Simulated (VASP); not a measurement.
# LuAgO2 (R-3m) in VASP: a series of runs, part 2 of 2

VASP 6.6.1.

## Step 4: Single point, r2SCAN

This run uses another cell than the first one, of 14.51 Å³/atom.

POSCAR

```
LuAgO2
1.0
    1.6482087738      0.9515937793      6.1661534100
   -1.6482087738      0.9515937793      6.1661534100
    0.0000000000     -1.9031875585      6.1661534100
Lu Ag O
1 1 2
Direct
    0.5000000000      0.5000000000      0.5000000000
    0.0000000000      0.0000000000      0.0000000000
    0.8905050176      0.8905050176      0.8905050176
    0.1094949824      0.1094949824      0.1094949824
```

INCAR.step1

```
SYSTEM = LuAgO2
PREC = Accurate
ENCUT = 520
ISMEAR = 0
SIGMA = 0.01
LREAL = .FALSE.
LASPH = .TRUE.
NELM = 80
NBANDS = 32
GGA = PE
ALGO = Normal
EDIFF = 1E-4
LWAVE = .TRUE.
LCHARG = .FALSE.
```

INCAR.step2

```
SYSTEM = LuAgO2
PREC = Accurate
ENCUT = 520
EDIFF = 1E-6
ISMEAR = 0
SIGMA = 0.01
LREAL = .FALSE.
LASPH = .TRUE.
NELM = 80
ALGO = Normal
ISIF = 2
LWAVE = .FALSE.
LCHARG = .FALSE.
METAGGA = R2SCAN
LMIXTAU = .TRUE.
NBANDS = 32
ISTART = 1
```

KPOINTS

```
regular mesh
0
G
  8 8 8
  0 0 0
```

Potentials or basis: VASP PAW PBE potentials, release 64 (Lu, Ag, O).

The run is started by

```sh
$ cat potpaw_PBE.64/Lu/POTCAR potpaw_PBE.64/Ag/POTCAR potpaw_PBE.64/O/POTCAR > POTCAR
$ cp INCAR.step1 INCAR
$ mpirun -np 1 vasp_std > vasp.out
$ cp INCAR.step2 INCAR
$ mpirun -np 1 vasp_std > vasp.out
```

OUTCAR:

```text
SYSTEM = LuAgO2
   PREC = Accurate
   ENCUT = 520
   EDIFF = 1E-6
   ISMEAR = 0
   LREAL = .FALSE.
   LASPH = .TRUE.
   NELM = 80
   ISIF = 2
   METAGGA = R2SCAN
   ISTART = 1

 ion  position               nearest neighbor table
   1  0.500  0.500  0.500-   4 2.18   4 2.18   3 2.18   3 2.18   4 2.18   3 2.18   2 3.62   2 3.62
                             2 3.62   2 3.62   2 3.62   2 3.62
   2  0.000  0.000  0.000-   3 2.03   4 2.03   1 3.62   1 3.62   1 3.62   1 3.62   1 3.62   1 3.62

   3  0.891  0.891  0.891-   2 2.03   1 2.18   1 2.18   1 2.18
   4  0.109  0.109  0.109-   2 2.03   1 2.18   1 2.18   1 2.18

  LATTYP: Found a trigonal (rhomboedric) cell.
 ALAT       =     6.4531829943
 COS(alpha) =     0.8695312572

  Lattice vectors:

 A1 = (   1.6482087738,   0.9515937793,   6.1661534100)
 A2 = (  -1.6482087738,   0.9515937793,   6.1661534100)
 A3 = (   0.0000000000,  -1.9031875585,   6.1661534100)

Analysis of symmetry for initial positions (statically):
=====================================================================
 Subroutine PRICEL returns:
 Original cell was already a primitive cell.

 Routine SETGRP: Setting up the symmetry group for a
 trigonal (rhombohedral) supercell.

 Subroutine GETGRP returns: Found 12 space group operations
 (whereof 12 operations were pure point group operations)
 out of a pool of 12 trial point group operations.

The static configuration has the point symmetry D_3d.

Analysis of symmetry for dynamics (positions and initial velocities):
=====================================================================
 Subroutine PRICEL returns:
 Original cell was already a primitive cell.

 Routine SETGRP: Setting up the symmetry group for a
 trigonal (rhombohedral) supercell.

 Subroutine GETGRP returns: Found 12 space group operations
 (whereof 12 operations were pure point group operations)
 out of a pool of 12 trial point group operations.

[... 116 lines left out ...]
   NUPDOWN=      -1.0000    fix difference up-down
   EMIN   =  10.00;   EMAX   =-10.00  energy-range for DOS
   EFERMI =   0.00;   METHOD = LEGACY
   ISMEAR =     0;   SIGMA  =   0.01  broadening in eV -4-tet -1-fermi 0-gaus
   EFERMI_NEDOS =   21; number of points for ismear=-14 and -15
   IALGO  =     38    algorithm
   IMIX   =      4    mixing-type and parameters
     AMIX     =   0.40;   BMIX     =  1.00
     AMIX_MAG =   1.60;   BMIX_MAG =  1.00
  volume/ion in A,a.u.               =      14.51        97.90
  Fermi-wavevector in a.u.,A,eV,Ry     =   1.536781  2.904096 32.132842  2.361697
  Thomas-Fermi vector in A             =   2.643382
   LORBIT       =      0    0 simple, 1 ext, 2 COOP (PROOUT), +10 PAW based schemes
   METAGGA = R2SCAN    functional components
   LHFCALC =     F    Hartree Fock is set to
   AEXX    =    0.0000 exact exchange contribution
   IVDW    =     0    specifies the selected vdW correction
   LEPSILON=     F    determine dielectric tensor
   LRPA    =     F    only Hartree local field effects (RPA)
 non-spin polarized calculation
 Gauss-broadening in eV      SIGMA  =   0.01
  energy-cutoff  :      520.00
  volume of cell :       58.03
 maximum number of plane-waves:      1578
   NGX = 23   NGY = 23   NGZ = 23

 number of electron      48.0000000 magnetization

 Free energy of the ion-electron system (eV)
  ---------------------------------------------------
  ext. energy  EPLUGINS =         0.00000000
  ---------------------------------------------------
  free energy    TOTEN  =       -81.12956020 eV

  energy without entropy =      -81.12956020  energy(sigma->0) =      -81.12956020

 E-fermi :   3.0688     XC(G=0): -11.9708

 val. band max:        2.8961168366   @ k =   0.5000  -0.0000  -0.0000
 cond. band min:       5.4782065958   @ k =   0.0000   0.0000   0.0000
 fundamental gap:      2.5820897592
 Fermi energy:         3.0688386144

 k-point     1 :       0.0000    0.0000    0.0000
  band No.  band energies     occupation
      1     -52.3125      2.00000
      2     -22.8897      2.00000
      3     -22.1797      2.00000
      4     -22.1797      2.00000
      5     -16.2264      2.00000
      6     -14.6523      2.00000
[... 829 lines left out ...]
     31      14.3854      0.00000
     32      14.5983      0.00000

 [... further k-points ...]
[... 5 lines left out ...]
  --------------------------------------------------------------------------------------
  -------------------------------------------------------------------------------------
  Total        4.1465448      4.1465448      3.8310793      0.0000000      0.0000000      0.0000000
  in kB      114.4899979    114.4899979    105.7796992      0.0000000      0.0000000      0.0000000
  external PRESSURE =     111.5865650 kB  Pullay stress =       0.0000000 kB

 VOLUME and BASIS-vectors are now :
 -----------------------------------------------------------------------------
  energy-cutoff  :      520.00
  volume of cell :       58.03
      direct lattice vectors                 reciprocal lattice vectors
     1.648208774  0.951593779  6.166153410     0.303359628  0.175144763  0.054058553
    -1.648208774  0.951593779  6.166153410    -0.303359628  0.175144763  0.054058553
     0.000000000 -1.903187558  6.166153410     0.000000000 -0.350289525  0.054058553

 POSITION                                       TOTAL-FORCE (eV/Angst)
 -----------------------------------------------------------------------------------
      0.00000      0.00000      9.24923        -0.000000     -0.000000      0.000000
      0.00000      0.00000      0.00000         0.000000     -0.000000      0.000000
      0.00000      0.00000     16.47297        -0.000000      0.000000      0.160892
      0.00000      0.00000      2.02549        -0.000000     -0.000000     -0.160892
 -----------------------------------------------------------------------------------
    total drift:                               -0.000000      0.000000     -0.000000

  FREE ENERGIE OF THE ION-ELECTRON SYSTEM (eV)
  ---------------------------------------------------
  free  energy   TOTEN  =       -81.1295601987 eV

  energy  without entropy=      -81.1295601987  energy(sigma->0) =      -81.12956020
```

OUTCAR.step1:

```text
SYSTEM = LuAgO2
   PREC = Accurate
   ENCUT = 520
   ISMEAR = 0
   LREAL = .FALSE.
   LASPH = .TRUE.
[... 1071 lines left out ...]
      0.00000      0.00000      0.00000        -0.000000      0.000000      0.000000
      0.00000      0.00000     16.47297        -0.000000      0.000000      0.202935
      0.00000      0.00000      2.02549        -0.000000     -0.000000     -0.202935
 -----------------------------------------------------------------------------------
    total drift:                               -0.000000      0.000000     -0.000000

  FREE ENERGIE OF THE ION-ELECTRON SYSTEM (eV)
  ---------------------------------------------------
  free  energy   TOTEN  =       -25.9032577831 eV

  energy  without entropy=      -25.9032577831  energy(sigma->0) =      -25.90325778
```

Run time: 29 min. Hardware: 1 thread of Intel Xeon 8259CL, shared host; peak memory 0.47 GiB.

Results:

```
Free energy            : -81.1296 eV
Pressure               : 11.2 GPa
Largest force          : 0.161 eV/Å
Band gap on the k mesh : 2.58 eV (least direct gap 3.32 eV)
```

Forces in eV/Å, atoms in the order of the input:
```
Lu   0.000  0.000  0.000
Ag   0.000  0.000  0.000
O    0.000  0.000  0.161
O    0.000  0.000 -0.161
```

Levels at points of the mesh, in eV from the valence-band top:
| k point | band 20 | band 21 | band 22 | band 23 | band 24 | band 25 | band 26 | band 27 | band 28 | band 29 |
| --- | --- | --- | --- | --- | --- | --- | --- | --- | --- | --- |
| (0.00, 0.00, 0.00) | -1.99 | -1.99 | -1.32 | -0.85 | -0.85 | 2.58 | 6.67 | 6.67 | 6.97 | 7.02 |
| (0.50, 0.00, 0.00) | -2.15 | -2.12 | -1.00 | -0.71 | 0.00 | 3.32 | 5.38 | 6.74 | 8.30 | 9.13 |
| (0.50, 0.50, 0.00) | -2.10 | -1.70 | -1.46 | -1.34 | -0.37 | 3.86 | 5.29 | 6.65 | 7.54 | 9.19 |
| (0.50, 0.50, 0.50) | -2.16 | -2.08 | -1.78 | -0.29 | -0.29 | 4.18 | 4.70 | 6.61 | 6.61 | 7.99 |

Caveat: the cell stands under pressure; the PAW data sets were made with another functional, which shifts forces and pressure a little; spin-orbit coupling is left out, which moves the levels of the heavy elements.
